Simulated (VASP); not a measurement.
# ZnO (zincite) with r2SCAN + rVV10: from relaxation to properties

How well does r2SCAN + rVV10 reproduce what experiment finds for ZnO (zincite)? The cell is relaxed first, and properties follow on it. The steps: relaxing cell and atoms (r2SCAN + rVV10), density, ELF and potential (r2SCAN + rVV10), band structure (r2SCAN + rVV10), density of states (r2SCAN + rVV10), zone-centre phonons (r2SCAN + rVV10), optical spectrum (r2SCAN + rVV10), band structure (HSE06) and bands along the symmetry lines (TB-mBJ). Left out of this account: 1 further run (core levels: core levels are not valid at this level). The start is a cell from a database of measured crystal structures.

Method: r2SCAN with rVV10; plane waves and PAW (Zn, O), in the first sound run; inputs show where later runs differ, in VASP 6.6.1.

The experiments to compare with:

“Local structures of polar wurtzites Zn1-xMgxO studied by Raman and 67Zn/25Mg NMR spectroscopies and by total neutron scattering” (2008, arxiv:0808.0492) reports for ZnO, wurtzite, by time-of-flight neutron powder diffraction (polycrystalline, from oxalate precursor, 298 K): lattice constant a (a, Rietveld) 3.24945 ± 1e-05 Å; lattice constant c (c, Rietveld) 5.20574 ± 3e-05 Å.

For ZnO, wurtzite (bulk crystal), “Effect of Strain and Surface Proximity on the Acceptor Grouping in ZnO” (2023, pmc:10652265) quotes earlier work: band gap (experimental band gap quoted from earlier work) about 3.38 eV [literature gap quoted in the computational methods as the target for the +U parameters …].

“Two Photon–Pumped Whispering‐Gallery Mode Lasing and Dynamic Regulation” (2019, pmc:6864518) reports for ZnO, wurtzite, by polarised confocal micro-Raman, 532 nm (single microrod grown by vapour-phase transport, unstrained, light polarised perpendicular to c, 300 K): Raman mode (E2(low)) 95 cm⁻¹ [single microrod on PET; all modes in this set lie about 4 cm-1 below usual ZnO values …]; Raman mode (A1(TO)) 374 cm⁻¹ [single microrod on PET; all modes in this set lie about 4 cm-1 below usual ZnO values …]; Raman mode (E2(high)) 434.6 cm⁻¹ [single microrod on PET; all modes in this set lie about 4 cm-1 below usual ZnO values …].

### Step 1. The structure

Before any relaxation, the start is as follows. The structure is hexagonal, space group P6_3mc (No. 186). The conventional cell has a = 3.249 Å, b = 3.249 Å, c = 5.206 Å, α = 90.00°, β = 90.00°, γ = 120.00°. Nearest to Zn lie 4 O at 1.97 to 1.98 Å. Nearest to O lie 4 Zn at 1.97 to 1.98 Å. Farther neighbours and most contacts between anions are not listed.

### Step 2. Relaxing cell and atoms (r2SCAN + rVV10)

Properties are meant for the cell that this level of theory prefers, so cell and atoms are relaxed first (ISIF = 3) until forces and stress are small; EDIFFG sets the threshold. r2SCAN adds the kinetic-energy density, costs more than a GGA and is run with LASPH. LUSE_VDW switches on a nonlocal correlation term for dispersion.

File INCAR:

```
SYSTEM = ZnO
PREC = Accurate
ENCUT = 520
EDIFF = 1E-06
NELM = 100
ISMEAR = 0
SIGMA = 0.05
LREAL = .FALSE.
ALGO = Normal
METAGGA = R2SCAN
LUSE_VDW = .TRUE.
IVDW_NL = 2
BPARAM = 11.95
CPARAM = 0.0093
LASPH = .TRUE.
NBANDS = 24
LORBIT = 11
LWAVE = .FALSE.
LCHARG = .FALSE.
KPAR = 4
IBRION = 2
NSW = 60
ISIF = 3
EDIFFG = -0.01
```

File POSCAR:

```
ZnO
1.0
    3.2493080000      0.0000000000      0.0000000000
   -1.6246540000      2.8139832727      0.0000000000
    0.0000000000      0.0000000000      5.2057090000
Zn O
2 2
Direct
    0.3333333333      0.6666666667      0.5000000000
    0.6666666667      0.3333333333      0.0000000000
    0.6666666667      0.3333333333      0.3790100000
    0.3333333333      0.6666666667      0.8790100000
```

File KPOINTS:

```
Automatic mesh
0
Gamma
8 8 5
0 0 0
```

PAW data sets: Zn and O (PBE family, release 64).

Launch:

```sh
mpirun -np 4 vasp_std
```

Output:

```text
[banner, memory and clock lines left out]
running    4 mpi-ranks, on    1 nodes
 distrk:  each k-point on    1 cores,    4 groups
 distr:  one band on    1 cores,    1 groups

 POSCAR found type information on POSCAR ZnO
 POSCAR found :  2 types and       4 ions
|                                                                             |
|               ----> ADVICE to this user running VASP <----                  |
|                                                                             |
|     You have switched on vdW-DFT.                                           |
|     This routine was written and supplied by Jiri Klimes. We recommend      |
|     that you carefully read and cite the following publications:            |
|       J. Klimes, D.R. Bowler, A. Michelides                                 |
|          J. Phys.: Cond Matt. 22 022201 (2010)                              |
|       J. Klimes, D.R. Bowler, A. Michelides                                 |
|          Phys. Rev. B. 83, 195131 (2011)                                    |
|     and references therein.                                                 |
|                                                                             |

|                                                                             |
|               ----> ADVICE to this user running VASP <----                  |
|                                                                             |
|     You enforced a specific xc type in the INCAR file but a different       |
|     [... a line on the potential file left out ...]
|     I HOPE YOU KNOW WHAT YOU ARE DOING!                                     |
|                                                                             |

 LDA part: xc-table for (None), standard interpolation
 POSCAR, INCAR and KPOINTS ok, starting setup
 FFT: planning ... GRIDC
 FFT: planning ... GRID_SOFT
 FFT: planning ... GRID
 WAVECAR not read
 entering main loop
       N       E                     dE             d eps       ncg     rms          rms(c)
Total rVV10 correction in eV:      0.9995887    37.3237487
Total rVV10 correction in eV:      0.9995887    37.3237487
Total rVV10 correction in eV:      0.9995887    37.3237487
Total rVV10 correction in eV:      0.9995887    37.3237487
DAV:   1     0.260847694919E+03    0.26085E+03   -0.19124E+04  1464   0.224E+03
DAV:   2    -0.174404949428E+02   -0.27829E+03   -0.26492E+03  1568   0.430E+02
DAV:   3    -0.450656398629E+02   -0.27625E+02   -0.27410E+02  1640   0.142E+02
DAV:   4    -0.454780151503E+02   -0.41238E+00   -0.41217E+00  1656   0.184E+01
DAV:   5    -0.454803233837E+02   -0.23082E-02   -0.23082E-02  1672   0.131E+00    0.142E+01
Total rVV10 correction in eV:      1.0398410    37.3237506
Total rVV10 correction in eV:      1.0398410    37.3237506
Total rVV10 correction in eV:      1.0398410    37.3237506
Total rVV10 correction in eV:      1.0398410    37.3237506
DAV:   6    -0.349251515749E+02    0.10555E+02   -0.53380E+00  2000   0.707E+01    0.101E+01
Total rVV10 correction in eV:      1.0585572    37.3237504
Total rVV10 correction in eV:      1.0585572    37.3237504
Total rVV10 correction in eV:      1.0585572    37.3237504
Total rVV10 correction in eV:      1.0585572    37.3237504
DAV:   7    -0.352677068074E+02   -0.34256E+00   -0.48947E+00  1440   0.205E+01    0.518E+00
Total rVV10 correction in eV:      1.0532639    37.3237503
Total rVV10 correction in eV:      1.0532639    37.3237503
Total rVV10 correction in eV:      1.0532639    37.3237503
Total rVV10 correction in eV:      1.0532639    37.3237503
DAV:   8    -0.352809514475E+02   -0.13245E-01   -0.58789E-01  2224   0.952E+00    0.283E+00
Total rVV10 correction in eV:      1.0679280    37.3237504
Total rVV10 correction in eV:      1.0679280    37.3237504
Total rVV10 correction in eV:      1.0679280    37.3237504
Total rVV10 correction in eV:      1.0679280    37.3237504
DAV:   9    -0.352499791663E+02    0.30972E-01   -0.13046E-01  1608   0.353E+00    0.530E-01
Total rVV10 correction in eV:      1.0689137    37.3237504
Total rVV10 correction in eV:      1.0689137    37.3237504
Total rVV10 correction in eV:      1.0689137    37.3237504
Total rVV10 correction in eV:      1.0689137    37.3237504
DAV:  10    -0.352466626115E+02    0.33166E-02   -0.35513E-02  2200   0.269E+00    0.161E-01
Total rVV10 correction in eV:      1.0684779    37.3237504
Total rVV10 correction in eV:      1.0684779    37.3237504
Total rVV10 correction in eV:      1.0684779    37.3237504
Total rVV10 correction in eV:      1.0684779    37.3237504
DAV:  11    -0.352470685195E+02   -0.40591E-03   -0.77669E-03  1512   0.793E-01    0.391E-02
Total rVV10 correction in eV:      1.0686608    37.3237504
Total rVV10 correction in eV:      1.0686608    37.3237504
Total rVV10 correction in eV:      1.0686608    37.3237504
Total rVV10 correction in eV:      1.0686608    37.3237504
DAV:  12    -0.352470450443E+02    0.23475E-04   -0.16122E-04  1648   0.141E-01    0.354E-02
Total rVV10 correction in eV:      1.0688732    37.3237504
Total rVV10 correction in eV:      1.0688732    37.3237504
Total rVV10 correction in eV:      1.0688732    37.3237504
Total rVV10 correction in eV:      1.0688732    37.3237504
DAV:  13    -0.352470029552E+02    0.42089E-04   -0.89652E-05  1896   0.128E-01    0.518E-03
Total rVV10 correction in eV:      1.0689500    37.3237504
Total rVV10 correction in eV:      1.0689500    37.3237504
Total rVV10 correction in eV:      1.0689500    37.3237504
Total rVV10 correction in eV:      1.0689500    37.3237504
DAV:  14    -0.352470025749E+02    0.38037E-06   -0.15012E-05  1736   0.361E-02    0.133E-02
Total rVV10 correction in eV:      1.0689384    37.3237504
Total rVV10 correction in eV:      1.0689384    37.3237504
Total rVV10 correction in eV:      1.0689384    37.3237504
Total rVV10 correction in eV:      1.0689384    37.3237504
DAV:  15    -0.352470045896E+02   -0.20148E-05   -0.54698E-06  1456   0.205E-02    0.443E-03
Total rVV10 correction in eV:      1.0689411    37.3237504
Total rVV10 correction in eV:      1.0689411    37.3237504
Total rVV10 correction in eV:      1.0689411    37.3237504
Total rVV10 correction in eV:      1.0689411    37.3237504
DAV:  16    -0.352470038504E+02    0.73925E-06   -0.67424E-07   968   0.140E-02
Total rVV10 correction in eV:      1.0689328    37.3237504
Total rVV10 correction in eV:      1.0689328    37.3237504
Total rVV10 correction in eV:      1.0689328    37.3237504
Total rVV10 correction in eV:      1.0689328    37.3237504
Total rVV10 correction in eV:      1.0689431    37.3237504
Total rVV10 correction in eV:      1.0689431    37.3237504
Total rVV10 correction in eV:      1.0689431    37.3237504
Total rVV10 correction in eV:      1.0689431    37.3237504
   1 F= -.35247004E+02 E0= -.35247004E+02  d E =-.352470E+02
 curvature:   0.00 expect dE= 0.000E+00 dE for cont linesearch  0.000E+00
 trial: gam= 0.00000 g(F)=  0.142E-02 g(S)=  0.902E-02 ort = 0.000E+00 (trialstep = 0.100E+01)
 search vector abs. value=  0.104E-01
 bond charge predicted
       N       E                     dE             d eps       ncg     rms          rms(c)
Total rVV10 correction in eV:      1.0695631    37.3237504
Total rVV10 correction in eV:      1.0695631    37.3237504
Total rVV10 correction in eV:      1.0695631    37.3237504
Total rVV10 correction in eV:      1.0695631    37.3237504
DAV:   1    -0.353486859744E+02   -0.10168E+00   -0.19588E+00  1824   0.229E+01    0.236E+00
Total rVV10 correction in eV:      1.0624672    37.3237498
Total rVV10 correction in eV:      1.0624672    37.3237498
Total rVV10 correction in eV:      1.0624672    37.3237498
Total rVV10 correction in eV:      1.0624672    37.3237498
DAV:   2    -0.352632702118E+02    0.85416E-01   -0.36486E-01  1800   0.117E+01    0.903E-01
Total rVV10 correction in eV:      1.0625780    37.3237499
Total rVV10 correction in eV:      1.0625780    37.3237499
Total rVV10 correction in eV:      1.0625780    37.3237499
Total rVV10 correction in eV:      1.0625780    37.3237499
DAV:   3    -0.352536195307E+02    0.96507E-02   -0.75387E-03  2096   0.199E+00    0.505E-01
Total rVV10 correction in eV:      1.0629640    37.3237499
Total rVV10 correction in eV:      1.0629640    37.3237499
Total rVV10 correction in eV:      1.0629640    37.3237499
Total rVV10 correction in eV:      1.0629640    37.3237499
DAV:   4    -0.352497039824E+02    0.39155E-02   -0.42158E-03  2160   0.109E+00    0.411E-02
Total rVV10 correction in eV:      1.0628713    37.3237499
Total rVV10 correction in eV:      1.0628713    37.3237499
Total rVV10 correction in eV:      1.0628713    37.3237499
Total rVV10 correction in eV:      1.0628713    37.3237499
DAV:   5    -0.352498097738E+02   -0.10579E-03   -0.12107E-03  1520   0.378E-01    0.242E-02
Total rVV10 correction in eV:      1.0628623    37.3237499
Total rVV10 correction in eV:      1.0628623    37.3237499
Total rVV10 correction in eV:      1.0628623    37.3237499
Total rVV10 correction in eV:      1.0628623    37.3237499
DAV:   6    -0.352498238954E+02   -0.14122E-04   -0.42148E-05  1856   0.125E-01    0.105E-02
Total rVV10 correction in eV:      1.0629265    37.3237499
Total rVV10 correction in eV:      1.0629265    37.3237499
Total rVV10 correction in eV:      1.0629265    37.3237499
Total rVV10 correction in eV:      1.0629265    37.3237499
DAV:   7    -0.352498269946E+02   -0.30992E-05   -0.90993E-06  1536   0.401E-02    0.296E-03
Total rVV10 correction in eV:      1.0629165    37.3237499
Total rVV10 correction in eV:      1.0629165    37.3237499
Total rVV10 correction in eV:      1.0629165    37.3237499
Total rVV10 correction in eV:      1.0629165    37.3237499
DAV:   8    -0.352498284802E+02   -0.14856E-05   -0.69621E-07   808   0.157E-02    0.105E-03
Total rVV10 correction in eV:      1.0629146    37.3237499
Total rVV10 correction in eV:      1.0629146    37.3237499
Total rVV10 correction in eV:      1.0629146    37.3237499
Total rVV10 correction in eV:      1.0629146    37.3237499
DAV:   9    -0.352498295821E+02   -0.11019E-05   -0.22325E-07   776   0.527E-03    0.793E-04
Total rVV10 correction in eV:      1.0629159    37.3237499
Total rVV10 correction in eV:      1.0629159    37.3237499
Total rVV10 correction in eV:      1.0629159    37.3237499
Total rVV10 correction in eV:      1.0629159    37.3237499
DAV:  10    -0.352498294444E+02    0.13770E-06   -0.32444E-08   792   0.307E-03
Total rVV10 correction in eV:      1.0629194    37.3237499
Total rVV10 correction in eV:      1.0629194    37.3237499
Total rVV10 correction in eV:      1.0629194    37.3237499
Total rVV10 correction in eV:      1.0629194    37.3237499
Total rVV10 correction in eV:      1.0629172    37.3237499
Total rVV10 correction in eV:      1.0629172    37.3237499
Total rVV10 correction in eV:      1.0629172    37.3237499
Total rVV10 correction in eV:      1.0629172    37.3237499
   2 F= -.35249829E+02 E0= -.35249829E+02  d E =-.282559E-02
[...]
3 F= -.35250705E+02 E0= -.35250705E+02  d E =-.370106E-02
[...]
4 F= -.35250678E+02 E0= -.35250678E+02  d E =-.367394E-02
[...]
5 F= -.35250689E+02 E0= -.35250689E+02  d E =-.368529E-02
[...]
6 F= -.35250699E+02 E0= -.35250699E+02  d E =-.369551E-02
 curvature:  -0.58 expect dE=-0.437E-04 dE for cont linesearch -0.343E-06
 ZBRENT: accuracy reached
 trial: gam= 0.01466 g(F)=  0.408E-05 g(S)=  0.707E-04 ort =-0.782E-04 (trialstep = 0.931E+00)
 search vector abs. value=  0.747E-04
 bond charge predicted
       N       E                     dE             d eps       ncg     rms          rms(c)
Total rVV10 correction in eV:      1.0649830    37.3237501
Total rVV10 correction in eV:      1.0649830    37.3237501
Total rVV10 correction in eV:      1.0649830    37.3237501
Total rVV10 correction in eV:      1.0649830    37.3237501
DAV:   1    -0.352510585434E+02   -0.35876E-03   -0.96481E-03  1816   0.126E+00    0.135E-01
Total rVV10 correction in eV:      1.0653204    37.3237502
Total rVV10 correction in eV:      1.0653204    37.3237502
Total rVV10 correction in eV:      1.0653204    37.3237502
Total rVV10 correction in eV:      1.0653204    37.3237502
DAV:   2    -0.352507514568E+02    0.30709E-03   -0.11702E-03  1816   0.617E-01    0.616E-02
Total rVV10 correction in eV:      1.0653093    37.3237502
Total rVV10 correction in eV:      1.0653093    37.3237502
Total rVV10 correction in eV:      1.0653093    37.3237502
Total rVV10 correction in eV:      1.0653093    37.3237502
DAV:   3    -0.352507102219E+02    0.41235E-04   -0.28195E-05  1952   0.120E-01    0.316E-02
Total rVV10 correction in eV:      1.0652977    37.3237502
Total rVV10 correction in eV:      1.0652977    37.3237502
Total rVV10 correction in eV:      1.0652977    37.3237502
Total rVV10 correction in eV:      1.0652977    37.3237502
DAV:   4    -0.352507068889E+02    0.33329E-05   -0.23625E-05  2072   0.759E-02    0.298E-03
Total rVV10 correction in eV:      1.0653002    37.3237502
Total rVV10 correction in eV:      1.0653002    37.3237502
Total rVV10 correction in eV:      1.0653002    37.3237502
Total rVV10 correction in eV:      1.0653002    37.3237502
DAV:   5    -0.352507072587E+02   -0.36978E-06   -0.60827E-06  1456   0.262E-02
Total rVV10 correction in eV:      1.0653007    37.3237502
Total rVV10 correction in eV:      1.0653007    37.3237502
Total rVV10 correction in eV:      1.0653007    37.3237502
Total rVV10 correction in eV:      1.0653007    37.3237502
Total rVV10 correction in eV:      1.0653003    37.3237502
Total rVV10 correction in eV:      1.0653003    37.3237502
Total rVV10 correction in eV:      1.0653003    37.3237502
Total rVV10 correction in eV:      1.0653003    37.3237502
   7 F= -.35250707E+02 E0= -.35250707E+02  d E =-.789336E-05
 trial-energy change:   -0.000008  1 .order   -0.000035   -0.000069   -0.000002
 step:   0.9638(harm=  0.9638)  dis= 0.00027  next Energy=   -35.250735 (dE=-0.355E-04)
 reached required accuracy - stopping structural energy minimisation
```

Wall time 5.2 min (4 MPI ranks of AMD EPYC 7R43, shared host); peak memory 0.99 GiB.

The logs omit lines about the potential files and the build; timing stands in the text.

(Part 1 of 7 ends here.)

[Lines on the potential files, build, host, timing and source positions are cut from VASP's logs without a mark.]

[Logs are printed without paths, hosts, clocks, repeated set-up lines and the standing remarks that a program may print on its own settings, such as how far it seeks lower states.]

[Hosts, paths, dates, database ids (printed as entryN), source tags and the programs' standing remarks are cut or masked in the printed files.]

[A measured line is paired with the nearest computed mode of its activity, which favours agreement.]

[In band tables of VASP the shares of atoms and orbitals are scaled to a sum of 1 inside the atoms' spheres.]
